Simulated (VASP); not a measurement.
## SnPt: cell size against the level of theory

Which functional gives the lattice of SnPt as experiment finds it, and is a dearer one worth its cost? The levels: PBEsol, LDA, PBE, r2SCAN and PBEsol + D3(BJ). LASPH is on for some levels and off for others; the table marks which. The start is a cell from a database of measured crystal structures.

Program: VASP 6.6.1. Level of theory: PBEsol; plane waves and PAW (Sn_d, Pt), in the first sound run; inputs show where later runs differ. Results are calculated unless marked as measured.

### Step 1. Set-up

Before any relaxation, the start is as follows. It takes space group P6_3/mmc (No. 194, hexagonal). The conventional cell has a = 4.108 Å, b = 4.108 Å, c = 5.450 Å, α = 90.00°, β = 90.00°, γ = 120.00°. Nearest to Sn lie 6 Pt at 2.74 Å. Pt has 2 Pt at 2.73 Å and 6 Sn at 2.74 Å nearest. Farther neighbours are not listed.

As a file:

```cif
data_structure
_symmetry_space_group_name_H-M 'P6_3/mmc'
_symmetry_Int_Tables_number 194
_cell_length_a 4.1080
_cell_length_b 4.1080
_cell_length_c 5.4500
_cell_angle_alpha 90.000
_cell_angle_beta 90.000
_cell_angle_gamma 120.000
_cell_volume 79.65
loop_
_atom_site_label
_atom_site_type_symbol
_atom_site_symmetry_multiplicity
_atom_site_Wyckoff_symbol
_atom_site_fract_x
_atom_site_fract_y
_atom_site_fract_z
_atom_site_occupancy
Sn1 Sn 2 c 0.33333 0.66667 0.25000 1
Pt1 Pt 2 a 0.00000 0.00000 0.00000 1
```

### Step 2. Relaxation with PBEsol

Properties are meant for the cell that this level of theory prefers, so cell and atoms are relaxed first (ISIF = 3) until forces and stress are small; EDIFFG sets the threshold. PBEsol restores the gradient expansion of exchange and is tuned for the cells of solids.

Input file INCAR:

```
SYSTEM = SnPt
PREC = Accurate
ENCUT = 520
EDIFF = 1E-06
NELM = 100
ISMEAR = -1
SIGMA = 0.05
LREAL = .FALSE.
ALGO = Normal
GGA = PS
NBANDS = 30
LORBIT = 11
LWAVE = .FALSE.
LCHARG = .FALSE.
KPAR = 2
IBRION = 2
NSW = 60
ISIF = 3
EDIFFG = -0.01
```

Input file POSCAR:

```
SnPt
1.0
    4.1080000000      0.0000000000      0.0000000000
   -2.0540000000      3.5576323587      0.0000000000
    0.0000000000      0.0000000000      5.4500000000
Sn Pt
2 2
Direct
    0.3333333333      0.6666666667      0.2500000000
    0.6666666667      0.3333333333      0.7500000000
    0.0000000000      0.0000000000      0.0000000000
    0.0000000000      0.0000000000      0.5000000000
```

Input file KPOINTS:

```
Automatic mesh
0
Gamma
6 6 4
0 0 0
```

Potentials, in the order of the species: Sn_d and Pt (PBE family, release 64).

On the command line:

```
$ mpirun -np 2 vasp_std
```

The log of the run:

```text
[banner, memory and clock lines left out]
running    2 mpi-ranks, on    1 nodes
 distrk:  each k-point on    1 cores,    2 groups
 distr:  one band on    1 cores,    1 groups

 POSCAR found type information on POSCAR SnPt
 POSCAR found :  2 types and       4 ions
|                                                                             |
|               ----> ADVICE to this user running VASP <----                  |
|                                                                             |
|     You enforced a specific xc type in the INCAR file but a different       |
|     [... a line on the potential file left out ...]
|     I HOPE YOU KNOW WHAT YOU ARE DOING!                                     |
|                                                                             |

 LDA part: xc-table for (Slater+PW92), standard interpolation
 POSCAR, INCAR and KPOINTS ok, starting setup
 FFT: planning ... GRIDC
 FFT: planning ... GRID_SOFT
 FFT: planning ... GRID
 WAVECAR not read
 entering main loop
       N       E                     dE             d eps       ncg     rms          rms(c)
DAV:   1     0.488605278718E+03    0.48861E+03   -0.23261E+04  1338   0.239E+03
DAV:   2     0.375458195331E+02   -0.45106E+03   -0.43054E+03  1278   0.624E+02
DAV:   3    -0.230188123347E+02   -0.60565E+02   -0.57612E+02  1398   0.178E+02
DAV:   4    -0.255436063989E+02   -0.25248E+01   -0.25030E+01  1494   0.385E+01
DAV:   5    -0.256208093252E+02   -0.77203E-01   -0.77151E-01  1648   0.698E+00    0.127E+01
DAV:   6    -0.249137921655E+02    0.70702E+00   -0.24966E+00  1392   0.105E+01    0.544E+00
DAV:   7    -0.247991847528E+02    0.11461E+00   -0.20873E-01  1616   0.498E+00    0.297E+00
DAV:   8    -0.247680600352E+02    0.31125E-01   -0.68866E-02  1556   0.210E+00    0.323E-01
DAV:   9    -0.247671171015E+02    0.94293E-03   -0.47647E-03  1598   0.815E-01    0.157E-01
DAV:  10    -0.247670195331E+02    0.97568E-04   -0.90785E-04  1592   0.333E-01    0.423E-02
DAV:  11    -0.247670170010E+02    0.25321E-05   -0.42499E-05  1458   0.599E-02    0.178E-02
DAV:  12    -0.247670176543E+02   -0.65327E-06   -0.61563E-06  1460   0.263E-02
   1 F= -.24767018E+02 E0= -.24758434E+02  d E =-.247670E+02
 curvature:   0.00 expect dE= 0.000E+00 dE for cont linesearch  0.000E+00
 trial: gam= 0.00000 g(F)=  0.361E-48 g(S)=  0.659E-02 ort = 0.000E+00 (trialstep = 0.100E+01)
 search vector abs. value=  0.659E-02
 bond charge predicted
       N       E                     dE             d eps       ncg     rms          rms(c)
DAV:   1    -0.248617194703E+02   -0.94702E-01   -0.19680E+00  1546   0.159E+01    0.182E+00
DAV:   2    -0.247804644800E+02    0.81255E-01   -0.23650E-01  1404   0.465E+00    0.691E-01
DAV:   3    -0.247706089054E+02    0.98556E-02   -0.17652E-02  1612   0.166E+00    0.329E-01
DAV:   4    -0.247676843347E+02    0.29246E-02   -0.75604E-03  1716   0.108E+00    0.684E-02
DAV:   5    -0.247675560711E+02    0.12826E-03   -0.80585E-04  1388   0.310E-01    0.345E-02
DAV:   6    -0.247675329581E+02    0.23113E-04   -0.66218E-05  1548   0.685E-02    0.122E-02
DAV:   7    -0.247675319352E+02    0.10229E-05   -0.61607E-06  1478   0.224E-02    0.374E-03
DAV:   8    -0.247675317571E+02    0.17811E-06   -0.91824E-07   746   0.842E-03
   2 F= -.24767532E+02 E0= -.24759172E+02  d E =-.514103E-03
[...]
3 F= -.24768805E+02 E0= -.24760326E+02  d E =-.178773E-02
[...]
4 F= -.24769159E+02 E0= -.24760968E+02  d E =-.353238E-03
 trial-energy change:   -0.000353  1 .order   -0.000344   -0.001243    0.000554
 step:   0.6341(harm=  0.6283)  dis= 0.00000  next Energy=   -24.769242 (dE=-0.437E-03)
 bond charge predicted
       N       E                     dE             d eps       ncg     rms          rms(c)
DAV:   1    -0.247696924972E+02   -0.53363E-03   -0.19309E-02  1326   0.102E+00    0.127E-01
DAV:   2    -0.247693845168E+02    0.30798E-03   -0.57944E-04  1542   0.306E-01    0.695E-02
DAV:   3    -0.247692419785E+02    0.14254E-03   -0.23289E-04  1698   0.194E-01    0.127E-02
DAV:   4    -0.247692408665E+02    0.11120E-05   -0.35962E-05  1418   0.538E-02    0.555E-03
DAV:   5    -0.247692399106E+02    0.95593E-06   -0.18304E-06   870   0.161E-02
   5 F= -.24769240E+02 E0= -.24760961E+02  d E =-.434530E-03
 curvature:  -0.38 expect dE=-0.709E-06 dE for cont linesearch -0.233E-06
 trial: gam= 0.00000 g(F)=  0.184E-46 g(S)=  0.186E-05 ort =-0.319E-04 (trialstep = 0.854E+00)
 search vector abs. value=  0.186E-05
 reached required accuracy - stopping structural energy minimisation
```

It took 48 s on 2 MPI ranks of AMD EPYC 9R45, shared host; peak memory 0.42 GiB.

Lines that name or quote the potential files are left out of all logs, and their timing lines are given in words.

Parts of OUTCAR (step 2):

```text
ion  position               nearest neighbor table
   1  0.333  0.667  0.250-   3 2.74   4 2.74   3 2.74   4 2.74   3 2.74   4 2.74   2 3.61   2 3.61
                             2 3.61   2 3.61   2 3.61   2 3.61
   2  0.667  0.333  0.750-   3 2.74   4 2.74   3 2.74   4 2.74   3 2.74   4 2.74   1 3.61   1 3.61
                             1 3.61   1 3.61   1 3.61   1 3.61
   3  0.000  0.000  0.000-   4 2.73   4 2.73   1 2.74   2 2.74   1 2.74   2 2.74   2 2.74   1 2.74

  LATTYP: Found a hexagonal cell.
 ALAT       =     4.1080000000
 C/A-ratio  =     1.3266796495

 Subroutine GETGRP returns: Found 24 space group operations
 (whereof 12 operations were pure point group operations)

The static configuration has the point symmetry D_3d.
 The point group associated with its full space group is D_6h.

 Found     21 irreducible k-points:

   k-points           NKPTS =     21   k-points in BZ     NKDIM =     21   number of bands    NBANDS=     30

   dimension x,y,z NGX =    32 NGY =   32 NGZ =   42
   dimension x,y,z NGXF=    64 NGYF=   64 NGZF=   84

   ENCUT  =  520.0 eV  38.22 Ry    6.18 a.u.   7.64  7.64 10.13*2*pi/ulx,y,z

   NELECT =      48.0000    total number of electrons

 k-points in reciprocal lattice and weights: Automatic mesh
   0.00000000  0.00000000  0.00000000       0.007
   0.16666667 -0.00000000  0.00000000       0.042
   0.33333333  0.00000000  0.00000000       0.042
   0.50000000 -0.00000000  0.00000000       0.021
   0.16666667  0.16666667  0.00000000       0.042
   0.33333333  0.16666667  0.00000000       0.083
   0.33333333  0.33333333  0.00000000       0.014
   0.00000000  0.00000000  0.25000000       0.014
   0.16666667 -0.00000000  0.25000000       0.083
[...]
0.33333333  0.16666667  0.50000000       0.083
   0.33333333  0.33333333  0.50000000       0.014

 average (electrostatic) potential at core
       1 -97.1364       2 -97.1364       3 -64.4360       4 -64.4360

 E-fermi :   9.6120

 k-point     1 :       0.0000    0.0000    0.0000
  band No.  band energies     occupation
    ...
     18       5.4897      2.00000
     19       6.4347      2.00000
     20       6.4347      2.00000
     21       7.7546      2.00000
     22       7.7546      2.00000
     23      10.9226      0.00000
     24      11.3868      0.00000
     25      11.3868      0.00000
     26      13.3739      0.00000
     27      14.4514      0.00000
    ...

 k-point     2 :       0.1667   -0.0000    0.0000
  band No.  band energies     occupation
    ...
     19       6.2201      2.00000
     20       6.5282      2.00000
     21       7.7119      2.00000
     22       7.7595      2.00000
     23       9.3202      1.99418
     24      10.5565      0.00000
     25      10.7143      0.00000
     26      12.7243      0.00000
     27      14.3438      0.00000
     28      14.9617      0.00000
    ...

 k-point     3 :       0.3333    0.0000    0.0000
  band No.  band energies     occupation
    ...
     20       6.7264      2.00000
     21       7.2798      2.00000
     22       7.6403      2.00000
     23       7.7726      2.00000
     24       9.0463      1.99998
     25       9.6698      0.47881
     26      11.4835      0.00000
     27      12.8570      0.00000
     28      14.6286      0.00000
     29      15.7236      0.00000
    ...

  Total        0.0046557      0.0046557      0.0105374      0.0000000      0.0000000      0.0000000
  in kB        0.0931208      0.0931208      0.2107636      0.0000000      0.0000000      0.0000000
  external PRESSURE =       0.1323351 kB  Pullay stress =       0.0000000 kB

  energy-cutoff  :      520.00
  volume of cell :       80.10
      direct lattice vectors                 reciprocal lattice vectors
     4.125297066  0.000000000  0.000000000     0.242406785  0.139953623 -0.000000000
    -2.062648533  3.572612057  0.000000000     0.000000000  0.279907245  0.000000000
     0.000000000  0.000000000  5.435088389     0.000000000  0.000000000  0.183989648

 POSITION                                       TOTAL-FORCE (eV/Angst)
 -----------------------------------------------------------------------------------
     -0.00000      2.38174      1.35877         0.000000     -0.000000      0.000000
      2.06265      1.19087      4.07632        -0.000000      0.000000      0.000000
      0.00000      0.00000      0.00000        -0.000000      0.000000      0.000000
      0.00000      0.00000      2.71754        -0.000000      0.000000      0.000000
 -----------------------------------------------------------------------------------
    total drift:                               -0.000000      0.000000      0.000000

  FREE ENERGIE OF THE ION-ELECTRON SYSTEM (eV)
  ---------------------------------------------------
  free  energy   TOTEN  =       -24.7692399106 eV

  energy  without entropy=      -24.7526822836  energy(sigma->0) =      -24.76096110

 reached required accuracy - stopping structural energy minimisation

 total charge
# of ion       s       p       d       tot
------------------------------------------
    1        1.119   1.123  10.064  12.306
    2        1.119   1.123  10.064  12.306
    3        0.693   0.587   8.172   9.452
    4        0.693   0.587   8.172   9.452
--------------------------------------------------
tot          3.624   3.419  36.471  43.514

[... 3 further parts left out ...]
```

CONTCAR:

```
SnPt
   1.00000000000000
     4.1252970656973398    0.0000000000000000    0.0000000000000000
    -2.0626485328486699    3.5726120570042372    0.0000000000000000
     0.0000000000000000    0.0000000000000000    5.4350883890527610
  Sn              Pt
     2     2
Direct
     0.3333333332999970    0.6666666667000030    0.2500000000000000
     0.6666666667000030    0.3333333332999970    0.7500000000000000
     0.0000000000000000    0.0000000000000000    0.0000000000000000
     0.0000000000000000    0.0000000000000000    0.5000000000000000
```

The k-mesh is coarse for a metal. The PAW data sets were made with PBE, which is usual practice but a small mismatch for other functionals. The run keeps the 24 symmetry operations of its start, so it cannot find a distortion of lower symmetry.

Relaxation path:

```csv
step,energy less that of the first step (eV),largest force (eV/Å),pressure (GPa),volume (Å³)
1,0.0000,0.0000,0.69,79.65
2,-0.0005,0.0000,-1.00,80.64
3,-0.0018,0.0000,-0.24,80.19
4,-0.0021,0.0000,0.08,80.07
5,-0.0022,0.0000,0.01,80.10
```

```csv
"conventional cell, symmetrised",before,after,change
a (Å),4.108,4.125,+0.4 %
b (Å),4.108,4.125,+0.4 %
c (Å),5.450,5.435,-0.3 %
volume (Å³/atom),19.91,20.03,+0.6 %
```

Final coordinates:

```xyz
4
Lattice="4.1253 0.0000 0.0000 -2.0626 3.5726 0.0000 0.0000 0.0000 5.4351" Properties=species:S:1:pos:R:3 pbc="T T T"
Sn    0.0000    2.3817    1.3588
Sn    2.0626    1.1909    4.0763
Pt    0.0000    0.0000    0.0000
Pt    0.0000    0.0000    2.7175
```

Numbers from this step:

```
electrons                       : 48
bands                           : 30
irreducible k-points            : 21
symmetry operations             : 24
free energy (TOTEN)             : -24.77 eV
energy at zero smearing         : -24.76 eV
Fermi energy                    : 9.612 eV
pressure                        : 0.01323 GPa
metallic                        : yes
SCF cycles over all ionic steps : 38
```

It ends with forces that vanish by symmetry and a pressure of 0.01 GPa. The volume lies +0.6 % from that of the database's start. The conventional cell has a = 4.125 and c = 5.435 Å.

[end of part 1 of 3]

[Lines on the potential files, build, host, timing and source positions are cut from VASP's logs without a mark.]

[Logs are printed without paths, hosts, clocks, repeated set-up lines and the standing remarks that a program may print on its own settings, such as how far it seeks lower states.]

[Hosts, paths, dates, database ids (printed as entryN), source tags and the programs' standing remarks are cut or masked in the printed files.]

[A measured line is paired with the nearest computed mode of its activity, which favours agreement.]

[In band tables of VASP the shares of atoms and orbitals are scaled to a sum of 1 inside the atoms' spheres.]
